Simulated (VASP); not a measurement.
# Gap of Y2Ti2S2O5, level by level, part 4 of 4

How does the gap of Y2Ti2S2O5 depend on the functional? The start is a computed cell from the Materials Project.

VASP 6.6.1, plane waves and PAW; the level of theory is named at each step.

So far, least gap on mesh and path (eV): step 2 (bands, level LDA, k 4×4×4) 0.659; step 3 (bands, level r2SCAN, k 4×4×4) 1.19; step 4 (bands, level TB-mBJ, k 4×4×4) 1.67; step 5 (bands, level SCAN, k 4×4×4) 1.20.

**8. Bands with LDA + SOC**

This step: LDA, spin-orbit coupling; plane waves and PAW (Y_sv, Ti_sv, S, O) (VASP 6.6.1).

Spin-orbit coupling needs spinors and the noncollinear program, where each band holds one electron.

Contents of INCAR:

```
SYSTEM = Y2Ti2S2O5
PREC = Accurate
ENCUT = 520
EDIFF = 1E-06
NELM = 100
ISMEAR = 0
SIGMA = 0.02
LREAL = .FALSE.
ALGO = Normal
GGA = CA
LNONCOLLINEAR = .TRUE.
MAGMOM = 0 0 0 0 0 0 0 0 0 0 0 0 0 0 0 0 0 0 0 0 0 0 0 0 0 0 0 0 0 0 0 0 0
NBANDS = 110
GGA_COMPAT = .FALSE.
LASPH = .TRUE.
LSORBIT = .TRUE.
LMAXMIX = 4
LORBIT = 11
LWAVE = .FALSE.
LCHARG = .FALSE.
KPAR = 8
```

Contents of POSCAR:

```
Y2Ti2S2O5
1.0
    0.0000000000     -3.7960040000      0.0000000000
   -3.7960040000      0.0000000000      0.0000000000
    1.8980020000     -1.8980020000    -11.5453300000
Y Ti S O
2 2 2 5
Direct
    0.6666980000      0.3333020000      0.6666040000
    0.3333020000      0.6666980000      0.3333960000
    0.9214930000      0.0785070000      0.1570140000
    0.0785070000      0.9214930000      0.8429860000
    0.7947520000      0.2052480000      0.4104960000
    0.2052480000      0.7947520000      0.5895040000
    0.0000000000      0.0000000000      0.0000000000
    0.9008050000      0.5991950000      0.1983900000
    0.5991950000      0.9008050000      0.8016100000
    0.4008050000      0.0991950000      0.1983900000
    0.0991950000      0.4008050000      0.8016100000
```

Contents of KPOINTS:

```
Automatic mesh
0
Gamma
5 5 5
0 0 0
```

Contents of KPOINTS_OPT:

```
Line mode
12
Line-mode
Reciprocal
  0.00000000   0.00000000   0.00000000 GAMMA
 -0.50000000  -0.50000000   0.00000000 X

 -0.50000000  -0.50000000   0.00000000 X
 -0.48648704  -0.51351296   0.01351296 Y

 -0.48648704  -0.51351296   0.01351296 Y
  0.00000000  -0.51351296   0.25675648 S

  0.00000000  -0.51351296   0.25675648 S
  0.00000000   0.00000000   0.00000000 GAMMA

  0.00000000   0.00000000   0.00000000 GAMMA
  0.00000000   0.00000000  -0.50000000 Z

  0.00000000   0.00000000  -0.50000000 Z
  0.00000000  -0.48648704  -0.25675648 S1

  0.00000000  -0.48648704  -0.25675648 S1
  0.00000000  -0.50000000   0.00000000 N

  0.00000000  -0.50000000   0.00000000 N
 -0.50000000  -0.50000000  -0.25000000 P

 -0.50000000  -0.50000000  -0.25000000 P
 -0.48648704  -0.48648704  -0.50000000 Y1

 -0.48648704  -0.48648704  -0.50000000 Y1
  0.00000000   0.00000000  -0.50000000 Z

 -0.50000000  -0.50000000   0.00000000 X
 -0.50000000  -0.50000000  -0.25000000 P
```

PAW data sets: Y_sv, Ti_sv, S and O (PBE family, release 64).

The run is started by

```
$ mpirun -np 8 vasp_ncl
```

What it wrote:

```text
[... set-up lines as in an earlier step ...]
 entering main loop
       N       E                     dE             d eps       ncg     rms          rms(c)
DAV:   1     0.101968510664E+04    0.10197E+04   -0.42839E+04  3960   0.168E+03
DAV:   2     0.650041118512E+02   -0.95468E+03   -0.90067E+03  4136   0.491E+02
DAV:   3    -0.108423055681E+03   -0.17343E+03   -0.16952E+03  5074   0.189E+02
DAV:   4    -0.122244055925E+03   -0.13821E+02   -0.13780E+02  5872   0.534E+01
[...]
DAV:  16    -0.102399832186E+03   -0.15405E-06   -0.19956E-05  5594   0.256E-02    0.124E-02
DAV:  17    -0.102399833477E+03   -0.12908E-05   -0.57422E-06  4536   0.119E-02    0.598E-03
DAV:  18    -0.102399833423E+03    0.53426E-07   -0.18438E-06  3658   0.819E-03
   1 F= -.10239983E+03 E0= -.10239983E+03  d E =-.996334E-16  mag=     0.0000     0.0000    -0.0000
 Start KPOINTS_OPT (optional k-point list driver)
k-point batch [1-18\132]
       N       E                     dE             ncg
DAV:   1    -0.600252150249E+03   -0.39491E+05     3960
DAV:   2    -0.165453199253E+05   -0.15945E+05     4096
DAV:   3    -0.191951482359E+05   -0.26498E+04     5514
DAV:   4    -0.194801738432E+05   -0.28503E+03     5770
[...]
DAV:   9    -0.195041183766E+05   -0.12584E-03     5256
DAV:  10    -0.195041183860E+05   -0.93149E-05     4528
DAV:  11    -0.195041183866E+05   -0.65678E-06     2800
[...]
k-point batch [127-132\132]
       N       E                     dE             ncg
DAV:   1     0.223875314273E+05   -0.19499E+05     1320
DAV:   2     0.171049485855E+05   -0.52826E+04     1368
DAV:   3     0.162240646559E+05   -0.88088E+03     1848
DAV:   4     0.161342569975E+05   -0.89808E+02     1848
[...]
DAV:   9     0.161271090819E+05   -0.41060E-04     1696
DAV:  10     0.161271090790E+05   -0.28879E-05     1496
DAV:  11     0.161271090788E+05   -0.18072E-06      896
```

It took 9.3 min on 8 MPI ranks of Intel Xeon 6975P-C (Granite Rapids), shared host; peak memory 9 GiB; 69 min of CPU time.

From OUTCAR (step 8):

```text
  Total       -9.2435774     -9.2435774     -8.9362643      0.0000000      0.0000000     -0.0000000
  in kB      -89.0206968    -89.0206968    -86.0611042      0.0000000      0.0000000     -0.0000000
  external PRESSURE =     -88.0341659 kB  Pullay stress =       0.0000000 kB

 POSITION                                       TOTAL-FORCE (eV/Angst)
 -----------------------------------------------------------------------------------
     -0.00000     -3.79600     -7.69616         0.000000      0.000000     -0.418540
     -1.89800     -1.89800     -3.84917         0.000000      0.000000      0.418540
     -0.00000     -3.79600     -1.81278        -0.000000      0.000000      0.016144
     -1.89800     -1.89800     -9.73255         0.000000     -0.000000     -0.016144
      0.00000     -3.79600     -4.73931         0.000000     -0.000000      0.129347
     -1.89800     -1.89800     -6.80602        -0.000000      0.000000     -0.129347
      0.00000      0.00000      0.00000         0.000000      0.000000     -0.000000
     -1.89800     -3.79600     -2.29048        -0.000000      0.000000     -0.181950
     -1.89800     -3.79600     -9.25485         0.000000     -0.000000      0.181950
      0.00000     -1.89800     -2.29048        -0.000000      0.000000     -0.181950
      0.00000     -1.89800     -9.25485         0.000000     -0.000000      0.181950
 -----------------------------------------------------------------------------------
    total drift:                               -0.000000      0.000000     -0.000000

  FREE ENERGIE OF THE ION-ELECTRON SYSTEM (eV)
  ---------------------------------------------------
  free  energy   TOTEN  =      -102.3998334232 eV

[...]
5        0.000   0.000   0.000   0.000   0.000
    6        0.000  -0.000   0.000   0.000  -0.000
    7        0.000  -0.000   0.000   0.000  -0.000
    8        0.000   0.000   0.000   0.000   0.000
    9        0.000   0.000   0.000   0.000   0.000
   10       -0.000   0.000   0.000   0.000  -0.000
   11        0.000   0.000   0.000   0.000   0.000
--------------------------------------------------
tot          0.000   0.000   0.000   0.000   0.000

 magnetization (y)
# of ion       s       p       d       f       tot
--------------------------------------------------
    1        0.000   0.000   0.000   0.000   0.000
    2        0.000   0.000   0.000   0.000   0.000
    3        0.000   0.000  -0.000   0.000   0.000
    4        0.000   0.000  -0.000   0.000   0.000
    5       -0.000  -0.000   0.000   0.000  -0.000
    6       -0.000   0.000   0.000   0.000  -0.000
    7        0.000   0.000   0.000   0.000   0.000
    8        0.000   0.000   0.000   0.000   0.000
    9       -0.000   0.000   0.000   0.000   0.000
   10       -0.000  -0.000   0.000   0.000  -0.000
   11        0.000   0.000   0.000   0.000   0.000
--------------------------------------------------
tot         -0.000   0.000   0.000   0.000   0.000

 magnetization (z)
# of ion       s       p       d       f       tot
--------------------------------------------------
    1        0.000   0.000   0.000   0.000   0.000
    2        0.000   0.000   0.000   0.000   0.000
    3        0.000   0.000   0.000   0.000   0.000
    4        0.000   0.000   0.000   0.000   0.000
    5        0.000   0.000   0.000   0.000   0.000
    6        0.000   0.000   0.000   0.000   0.000
    7        0.000   0.000   0.000   0.000   0.000
    8        0.000   0.000   0.000   0.000   0.000
    9        0.000   0.000   0.000   0.000   0.000
   10       -0.000   0.000   0.000   0.000  -0.000
   11        0.000   0.000   0.000   0.000   0.000
--------------------------------------------------
tot          0.000   0.000   0.000   0.000   0.000

[... 1 part as in an earlier step ...]

[... 2 further parts left out ...]
[key lines of the parts left out:]
E-fermi :   3.9905
```

Electronic bands along the path, in eV, zero at the valence-band top; v1 is the highest filled band, c1 the lowest empty one:

| point | v4 | v3 | v2 | v1 | c1 | c2 | c3 | c4 |
| --- | --- | --- | --- | --- | --- | --- | --- | --- |
| Γ | -0.08 | -0.08 | 0.00 | 0.00 | 0.62 | 0.62 | 0.64 | 0.64 |
| 0.45 of the way | -0.73 | -0.73 | -0.62 | -0.62 | 1.21 | 1.21 | 1.42 | 1.42 |
| X | -1.29 | -1.29 | -1.26 | -1.26 | 1.56 | 1.56 | 1.57 | 1.57 |
| 0.45 of the way | -1.28 | -1.28 | -1.26 | -1.26 | 1.56 | 1.56 | 1.57 | 1.57 |
| Y | -1.28 | -1.28 | -1.27 | -1.27 | 1.55 | 1.55 | 1.57 | 1.57 |
| 0.45 of the way | -1.29 | -1.29 | -1.23 | -1.23 | 1.35 | 1.35 | 1.52 | 1.52 |
| S | -0.96 | -0.96 | -0.91 | -0.91 | 1.53 | 1.53 | 1.93 | 1.93 |
| 0.55 of the way | -0.67 | -0.67 | -0.30 | -0.30 | 1.29 | 1.29 | 1.35 | 1.35 |
| Γ | -0.08 | -0.08 | 0.00 | 0.00 | 0.62 | 0.62 | 0.64 | 0.64 |
| 0.45 of the way | -0.08 | -0.08 | 0.00 | 0.00 | 0.62 | 0.62 | 0.64 | 0.64 |
| Z | -0.08 | -0.08 | 0.00 | 0.00 | 0.62 | 0.62 | 0.64 | 0.64 |
| 0.45 of the way | -0.63 | -0.63 | -0.36 | -0.36 | 1.28 | 1.28 | 1.30 | 1.30 |
| S1 | -0.96 | -0.96 | -0.91 | -0.91 | 1.53 | 1.53 | 1.93 | 1.93 |
| 0.55 of the way | -0.99 | -0.99 | -0.87 | -0.87 | 1.53 | 1.53 | 1.93 | 1.93 |
| N | -1.01 | -1.01 | -0.85 | -0.85 | 1.53 | 1.53 | 1.93 | 1.93 |
| 0.45 of the way | -1.22 | -1.22 | -1.11 | -1.11 | 1.38 | 1.38 | 1.51 | 1.51 |
| P | -1.27 | -1.27 | -1.27 | -1.27 | 1.56 | 1.56 | 1.57 | 1.57 |
| 0.45 of the way | -1.28 | -1.28 | -1.27 | -1.27 | 1.56 | 1.56 | 1.57 | 1.57 |
| Y1 | -1.28 | -1.28 | -1.27 | -1.27 | 1.55 | 1.55 | 1.57 | 1.57 |
| 0.45 of the way | -0.96 | -0.96 | -0.83 | -0.83 | 1.23 | 1.23 | 1.38 | 1.38 |
| Z | -0.08 | -0.08 | 0.00 | 0.00 | 0.62 | 0.62 | 0.64 | 0.64 |
| jump to X | -1.29 | -1.29 | -1.26 | -1.26 | 1.56 | 1.56 | 1.57 | 1.57 |
| 0.45 of the way | -1.28 | -1.28 | -1.26 | -1.26 | 1.56 | 1.56 | 1.57 | 1.57 |
| P | -1.27 | -1.27 | -1.27 | -1.27 | 1.56 | 1.56 | 1.57 | 1.57 |

Of the projections kept (Y, Ti, S, O), the largest for each band there; the rest of the weight can lie on other orbitals:

| point | v4 | v3 | v2 | v1 | c1 | c2 | c3 | c4 |
| --- | --- | --- | --- | --- | --- | --- | --- | --- |
| Γ | S 0.77 | S 0.77 | S 0.78 | S 0.78 | Ti 0.97 | Ti 0.97 | Ti 0.97 | Ti 0.97 |
| X | S 0.64 | S 0.64 | S 0.62 | S 0.62 | Ti 0.88 | Ti 0.88 | Ti 0.88 | Ti 0.88 |
| Y | S 0.63 | S 0.63 | S 0.62 | S 0.62 | Ti 0.88 | Ti 0.88 | Ti 0.88 | Ti 0.88 |
| S | S 0.60 | S 0.60 | S 0.57 | S 0.57 | Ti 0.84 | Ti 0.84 | Ti 0.87 | Ti 0.87 |
| Γ | S 0.77 | S 0.77 | S 0.78 | S 0.78 | Ti 0.97 | Ti 0.97 | Ti 0.97 | Ti 0.97 |
| Z | S 0.78 | S 0.78 | S 0.78 | S 0.78 | Ti 0.97 | Ti 0.97 | Ti 0.97 | Ti 0.97 |

The gap is 0.62 eV, direct at Γ. Against LDA that is -0.04 eV, on another mesh; this run took 4.7 times the core time.

**9. The ladder as a table**

This step: ladder of functionals on one cell; plane waves and PAW (VASP 6.6.1).

Derived from the runs above.

A gap of 0 means none; cost is the wall time of each run, as given at its step, times its ranks, without the set-up around it. Results by level, by row:

| level | gap (eV) | least direct gap (eV) | pressure (GPa) | cost (core minutes) |
| --- | --- | --- | --- | --- |
| LDA | 0.659 | 0.659 | -8.78 | 15.7 |
| r2SCAN | 1.193 | 1.194 | -2.72 | 43.1 |
| TB-mBJ | 1.667 | 1.667 | - | 32.9 |
| SCAN | 1.199 | 1.199 | -3.39 | 48.8 |
| LDA + SOC | 0.62 | 0.62 | -8.8 | 74 |

**10. What came out**

```yaml
gap_lda: 0.659 eV
gap_r2scan: 1.19 eV
gap_tb_mbj: 1.67 eV
gap_scan: 1.20 eV
gap_lda_soc: 0.620 eV
```

**Reading.** For Y2Ti2S2O5, without spin-orbit coupling, the functional decides between a gap of 0.659 eV (LDA) and 1.67 eV (TB-mBJ), while across these levels the cost spans a factor of 3.1. Spin-orbit coupling changes the LDA gap by -0.04 eV (the two runs use different meshes). All levels use one geometry, and one mesh but for spin-orbit runs, kept coarse to afford the hybrids, so no gap here is fully converged. Costs come from a shared host. Not obtained: HSE06, because the run hit its time limit. These are single-particle gaps of a static lattice, without excitons or temperature.

[Lines on the potential files, build, host, timing and source positions are cut from VASP's logs without a mark.]

[Logs are printed without paths, hosts, clocks, repeated set-up lines and the standing remarks that a program may print on its own settings, such as how far it seeks lower states.]

[Hosts, paths, dates, database ids (printed as entryN), source tags and the programs' standing remarks are cut or masked in the printed files.]

[A measured line is paired with the nearest computed mode of its activity, which favours agreement.]

[In band tables of VASP the shares of atoms and orbitals are scaled to a sum of 1 inside the atoms' spheres.]
